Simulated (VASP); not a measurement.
# AgBr (Fm-3m) in VASP: single point with PBEsol

Aim: the single point of AgBr with PBEsol.

All numbers are computed with VASP 6.6.1; they aren't measurements. Logs are shortened: lines on timing, memory, paths and dates and some standing lists are left out, and cuts for length are marked.

**1. The cell of the first run**

The structure is cubic, space group Fm-3m (No. 225). Conventional cell: a = 5.740 Å, b = 5.740 Å, c = 5.740 Å, α = 90.00°, β = 90.00°, γ = 90.00°. Ag (site symmetry m-3m) has 6 Br at 2.87 Å within 3.8 Å. Br (site symmetry m-3m) has 6 Ag at 2.87 Å within 3.8 Å.

**2. Single point, PBEsol**

INCAR reads:

```
SYSTEM = AgBr
ALGO = Normal
EDIFF = 1E-6
ENCUT = 500
GGA = PS
GGA_COMPAT = .FALSE.
ISIF = 2
ISMEAR = 0
LASPH = .TRUE.
LCHARG = .FALSE.
LREAL = .FALSE.
LUSENCCL = .FALSE.
LWAVE = .FALSE.
NBANDS = 16
NELM = 120
PREC = Accurate
SIGMA = 0.01
```

KPOINTS reads:

```
k-points
0
G
  6 6 6
  0 0 0
```

POSCAR reads:

```
AgBr
1.0
    0.0000000000      2.8701500000      2.8701500000
    2.8701500000      0.0000000000      2.8701500000
    2.8701500000      2.8701500000      0.0000000000
Ag Br
1 1
Direct
    0.0000000000      0.0000000000      0.0000000000
    0.5000000000      0.5000000000      0.5000000000
```

Potentials or basis: VASP PAW PBE potentials, release 64 (Ag, Br).

Run with:

```sh
$ cat potpaw_PBE.64/Ag/POTCAR potpaw_PBE.64/Br/POTCAR > POTCAR
$ mpirun -np 1 vasp_std > vasp.out
```

OUTCAR:

```text
SYSTEM = AgBr
   EDIFF = 1E-6
   ENCUT = 500
   GGA = PS
   ISIF = 2
   ISMEAR = 0
   LASPH = .TRUE.
   LREAL = .FALSE.
   NELM = 120
   PREC = Accurate

 ion  position               nearest neighbor table
   1  0.000  0.000  0.000-   2 2.87   2 2.87   2 2.87   2 2.87   2 2.87   2 2.87
   2  0.500  0.500  0.500-   1 2.87   1 2.87   1 2.87   1 2.87   1 2.87   1 2.87

  LATTYP: Found a face centered cubic cell.
 ALAT       =     5.7403000000

  Lattice vectors:

 A1 = (   0.0000000000,   2.8701500000,   2.8701500000)
 A2 = (   2.8701500000,   0.0000000000,   2.8701500000)
 A3 = (   2.8701500000,   2.8701500000,   0.0000000000)

Analysis of symmetry for initial positions (statically):
=====================================================================
 Subroutine PRICEL returns:
 Original cell was already a primitive cell.

 Routine SETGRP: Setting up the symmetry group for a
 face centered cubic supercell.

 Subroutine GETGRP returns: Found 48 space group operations
 (whereof 48 operations were pure point group operations)
 out of a pool of 48 trial point group operations.

The static configuration has the point symmetry O_h .

Analysis of symmetry for dynamics (positions and initial velocities):
=====================================================================
 Subroutine PRICEL returns:
 Original cell was already a primitive cell.

 Routine SETGRP: Setting up the symmetry group for a
 face centered cubic supercell.

 Subroutine GETGRP returns: Found 48 space group operations
 (whereof 48 operations were pure point group operations)
 out of a pool of 48 trial point group operations.

The dynamic configuration has the point symmetry O_h .

 Subroutine INISYM returns: Found 48 space group operations
 (whereof 48 operations are pure point group operations),
 and found     1 'primitive' translations

----------------------------------------------------------------------------------------

                                     Primitive cell

  volume of cell :      47.2872

  direct lattice vectors                    reciprocal lattice vectors
     0.000000000  2.870150000  2.870150000    -0.174206923  0.174206923  0.174206923
     2.870150000  0.000000000  2.870150000     0.174206923 -0.174206923  0.174206923
     2.870150000  2.870150000  0.000000000     0.174206923  0.174206923 -0.174206923

  length of vectors
     4.059005056  4.059005056  4.059005056     0.301735242  0.301735242  0.301735242

  position of ions in fractional coordinates (direct lattice)
     0.000000000  0.000000000  0.000000000
     0.500000000  0.500000000  0.500000000

  ion indices of the primitive-cell ions
   primitive index   ion index
                 1           1
                 2           2

----------------------------------------------------------------------------------------

 KPOINTS: k-points

Automatic generation of k-mesh.
 Grid dimensions read from file:
 generate k-points for:    6    6    6

 Generating k-lattice:

  Cartesian coordinates                     Fractional coordinates (reciprocal lattice)
    -0.029034487  0.029034487  0.029034487     0.166666667  0.000000000  0.000000000
     0.029034487 -0.029034487  0.029034487     0.000000000  0.166666667  0.000000000
     0.029034487  0.029034487 -0.029034487     0.000000000  0.000000000  0.166666667

  Length of vectors
     0.050289207  0.050289207  0.050289207

  Shift w.r.t. Gamma in fractional coordinates (k-lattice)
     0.000000000  0.000000000  0.000000000

 Subroutine IBZKPT returns following result:
 ===========================================

 Found     16 irreducible k-points:

 Following reciprocal coordinates:
            Coordinates               Weight
  0.000000  0.000000  0.000000      1.000000
  0.166667  0.000000  0.000000      8.000000
  0.333333  0.000000  0.000000      8.000000
  0.500000  0.000000  0.000000      4.000000
  0.166667  0.166667  0.000000      6.000000
  0.333333  0.166667  0.000000     24.000000
[... 8 lines left out ...]
 -0.333333  0.333333  0.166667     24.000000
 -0.333333  0.500000  0.166667     12.000000
   k-points           NKPTS =     16   k-points in BZ     NKDIM =     16   number of bands    NBANDS=     16
   number of dos      NEDOS =    301   number of ions     NIONS =      2
   total plane-waves  NPLWV =  27000
   dimension x,y,z NGX =    30 NGY =   30 NGZ =   30
   dimension x,y,z NGXF=    60 NGYF=   60 NGZF=   60
   ions per type =               1   1
   NGX,Y,Z   is equivalent  to a cutoff of  12.29, 12.29, 12.29 a.u.
   NGXF,Y,Z  is equivalent  to a cutoff of  24.57, 24.57, 24.57 a.u.
 SYSTEM =  AgBr
   PREC   = accura    normal or accurate (medium, high low for compatibility)
   ISTART =      0    job   : 0-new  1-cont  2-samecut
   ICHARG =      2    charge: 1-file 2-atom 10-const
   ISPIN  =      1    spin polarized calculation?
   LNONCOLLINEAR =      F non collinear calculations
   LSORBIT =      F    spin-orbit coupling
   LASPH  =      T    aspherical Exc in radial PAW
   ENCUT  =  500.0 eV  36.75 Ry    6.06 a.u.   7.40  7.40  7.40*2*pi/ulx,y,z
   NELM   =    120;   NELMIN=  2; NELMDL= -5     # of ELM steps
   EDIFF  = 0.1E-05   stopping-criterion for ELM
   LREAL  =      F    real-space projection
   EDIFFG = 0.1E-04   stopping-criterion for IOM
   NSW    =      0    number of steps for IOM
   IBRION =     -1    ionic relax: 0-MD 1-quasi-New 2-CG
   NFREE  =      0    steps in history (QN), initial steepest desc. (CG)
   ISIF   =      2    stress and relaxation
   ISYM   =      2    0-nonsym 1-usesym 2-fastsym
   POTIM  = 0.5000    time-step for ionic-motion
   TEBEG  =    0.0;   TEEND  =   0.0 temperature during run
   PSTRESS=    0.0 pullay stress
   NELECT =      18.0000    total number of electrons
   NUPDOWN=      -1.0000    fix difference up-down
   EMIN   =  10.00;   EMAX   =-10.00  energy-range for DOS
   EFERMI =   0.00;   METHOD = LEGACY
   ISMEAR =     0;   SIGMA  =   0.01  broadening in eV -4-tet -1-fermi 0-gaus
   EFERMI_NEDOS =   21; number of points for ismear=-14 and -15
   IALGO  =     38    algorithm
   IMIX   =      4    mixing-type and parameters
     AMIX     =   0.40;   BMIX     =  1.00
     AMIX_MAG =   1.60;   BMIX_MAG =  1.00
  volume/ion in A,a.u.               =      23.64       159.55
  Fermi-wavevector in a.u.,A,eV,Ry     =   1.186454  2.242074 19.152570  1.407674
  Thomas-Fermi vector in A             =   2.322627
   LORBIT       =      0    0 simple, 1 ext, 2 COOP (PROOUT), +10 PAW based schemes
   GGA     = PS    functional components
   LHFCALC =     F    Hartree Fock is set to
   AEXX    =    0.0000 exact exchange contribution
   IVDW    =     0    specifies the selected vdW correction
   LEPSILON=     F    determine dielectric tensor
   LRPA    =     F    only Hartree local field effects (RPA)
 non-spin polarized calculation
 Gauss-broadening in eV      SIGMA  =   0.01
  energy-cutoff  :      500.00
  volume of cell :       47.29
 maximum number of plane-waves:      1243
 NGX is ok and might be reduce to    30
   NGX = 15   NGY = 15   NGZ = 15

 number of electron      18.0000002 magnetization

 Free energy of the ion-electron system (eV)
  ---------------------------------------------------
  ext. energy  EPLUGINS =         0.00000000
  ---------------------------------------------------
  free energy    TOTEN  =        -5.68808951 eV

  energy without entropy =       -5.68808951  energy(sigma->0) =       -5.68808951

 E-fermi :   3.5459     XC(G=0): -10.0869

 val. band max:        3.5004889672   @ k =   0.5000   0.0000   0.0000
 cond. band min:       4.0028635649   @ k =   0.0000   0.0000   0.0000
 fundamental gap:      0.5023745977
 Fermi energy:         3.5459284921

 k-point     1 :       0.0000    0.0000    0.0000
  band No.  band energies     occupation
      1     -11.6120      2.00000
      2       0.6770      2.00000
      3       0.6770      2.00000
      4       0.6777      2.00000
      5       0.6777      2.00000
      6       0.6777      2.00000
[... 8 lines left out ...]
     15      15.1531      0.00000
     16      15.1531      0.00000

 k-point     2 :       0.1667    0.0000    0.0000
  band No.  band energies     occupation
      1     -11.5058      2.00000
      2      -0.0093      2.00000
      3       0.0922      2.00000
      4       0.0922      2.00000
      5       0.7532      2.00000
      6       0.7532      2.00000
[... 8 lines left out ...]
     15      14.3536      0.00000
     16      14.5456      0.00000

 k-point     3 :       0.3333    0.0000    0.0000
  band No.  band energies     occupation
      1     -11.2784      2.00000
      2      -1.3140      2.00000
      3      -0.4956      2.00000
      4      -0.4956      2.00000
      5       0.9104      2.00000
      6       0.9104      2.00000
[... 8 lines left out ...]
     15      15.4386      0.00000
     16      15.4386      0.00000

 k-point     4 :       0.5000    0.0000    0.0000
  band No.  band energies     occupation
      1     -11.1557      2.00000
      2      -1.8456      2.00000
      3      -0.7076      2.00000
      4      -0.7076      2.00000
      5       0.9923      2.00000
      6       0.9923      2.00000
[... 8 lines left out ...]
     15      16.6285      0.00000
     16      16.6285      0.00000
[... 172 lines left out ...]
 k-point    14 :       0.5000    0.3333    0.1667
  band No.  band energies     occupation
      1     -11.1741      2.00000
      2      -1.2275      2.00000
      3      -0.4957      2.00000
      4      -0.1678      2.00000
      5       0.8767      2.00000
      6       0.9912      2.00000
[... 8 lines left out ...]
     15      17.2684      0.00000
     16      18.5043      0.00000

 k-point    15 :      -0.3333    0.3333    0.1667
  band No.  band energies     occupation
      1     -11.1081      2.00000
      2      -1.1313      2.00000
      3      -0.5749      2.00000
      4      -0.5308      2.00000
      5       0.9444      2.00000
      6       1.0115      2.00000
[... 8 lines left out ...]
     15      16.1600      0.00000
     16      18.1051      0.00000

 k-point    16 :      -0.3333    0.5000    0.1667
  band No.  band energies     occupation
      1     -11.1001      2.00000
      2      -0.7040      2.00000
      3      -0.5457      2.00000
      4      -0.2294      2.00000
      5       1.0972      2.00000
      6       1.0993      2.00000
[... 8 lines left out ...]
     15      17.0589      0.00000
     16      18.3195      0.00000

------------------------ aborting loop because EDIFF is reached ----------------------------------------

  FORCE on cell =-STRESS in cart. coord.  units (eV):
  Direction    XX          YY          ZZ          XY          YZ          ZX
  --------------------------------------------------------------------------------------
  -------------------------------------------------------------------------------------
  Total       -0.4881434     -0.4881434     -0.4881434      0.0000000      0.0000000      0.0000000
  in kB      -16.5391884    -16.5391884    -16.5391884      0.0000000      0.0000000      0.0000000
  external PRESSURE =     -16.5391884 kB  Pullay stress =       0.0000000 kB

 VOLUME and BASIS-vectors are now :
 -----------------------------------------------------------------------------
  energy-cutoff  :      500.00
  volume of cell :       47.29
      direct lattice vectors                 reciprocal lattice vectors
     0.000000000  2.870150000  2.870150000    -0.174206923  0.174206923  0.174206923
     2.870150000  0.000000000  2.870150000     0.174206923 -0.174206923  0.174206923
     2.870150000  2.870150000  0.000000000     0.174206923  0.174206923 -0.174206923

 POSITION                                       TOTAL-FORCE (eV/Angst)
 -----------------------------------------------------------------------------------
      0.00000      0.00000      0.00000         0.000000     -0.000000     -0.000000
      2.87015      2.87015      2.87015         0.000000      0.000000      0.000000
 -----------------------------------------------------------------------------------
    total drift:                               -0.000000      0.000000      0.000000

  FREE ENERGIE OF THE ION-ELECTRON SYSTEM (eV)
  ---------------------------------------------------
  free  energy   TOTEN  =        -5.6880895056 eV

  energy  without entropy=       -5.6880895056  energy(sigma->0) =       -5.68808951
```

Run time: 24 s. Hardware: 1 × NVIDIA H100 80GB with 1 thread of AMD EPYC 7R13 (Zen 3), shared host; peak memory 1.2 GiB.

Results:

```yaml
Free_energy: -5.6881 eV
Pressure: -1.7 GPa
Band_gap_on_the_k_mesh: 0.50 eV (least direct gap 2.45 eV)
```

Levels at points of the mesh, in eV from the valence-band top:
```
           k point  band 5  band 6  band 7  band 8  band 9  band 10  band 11  band 12  band 13  band 14
(0.00, 0.00, 0.00)   -2.82   -2.82   -1.95   -1.95   -1.95     0.50     9.81     9.81     9.81    10.89
(0.50, 0.00, 0.00)   -2.51   -2.51   -2.17    0.00    0.00     3.55     6.51     6.63     6.63    12.03
(0.50, 0.50, 0.00)   -2.87   -2.66   -2.40   -2.40   -2.31     1.47     6.90     8.90    10.90    10.90
```

Caveat: the PAW data sets were made with another functional, which shifts forces and pressure a little. A k mesh can miss the band edges.
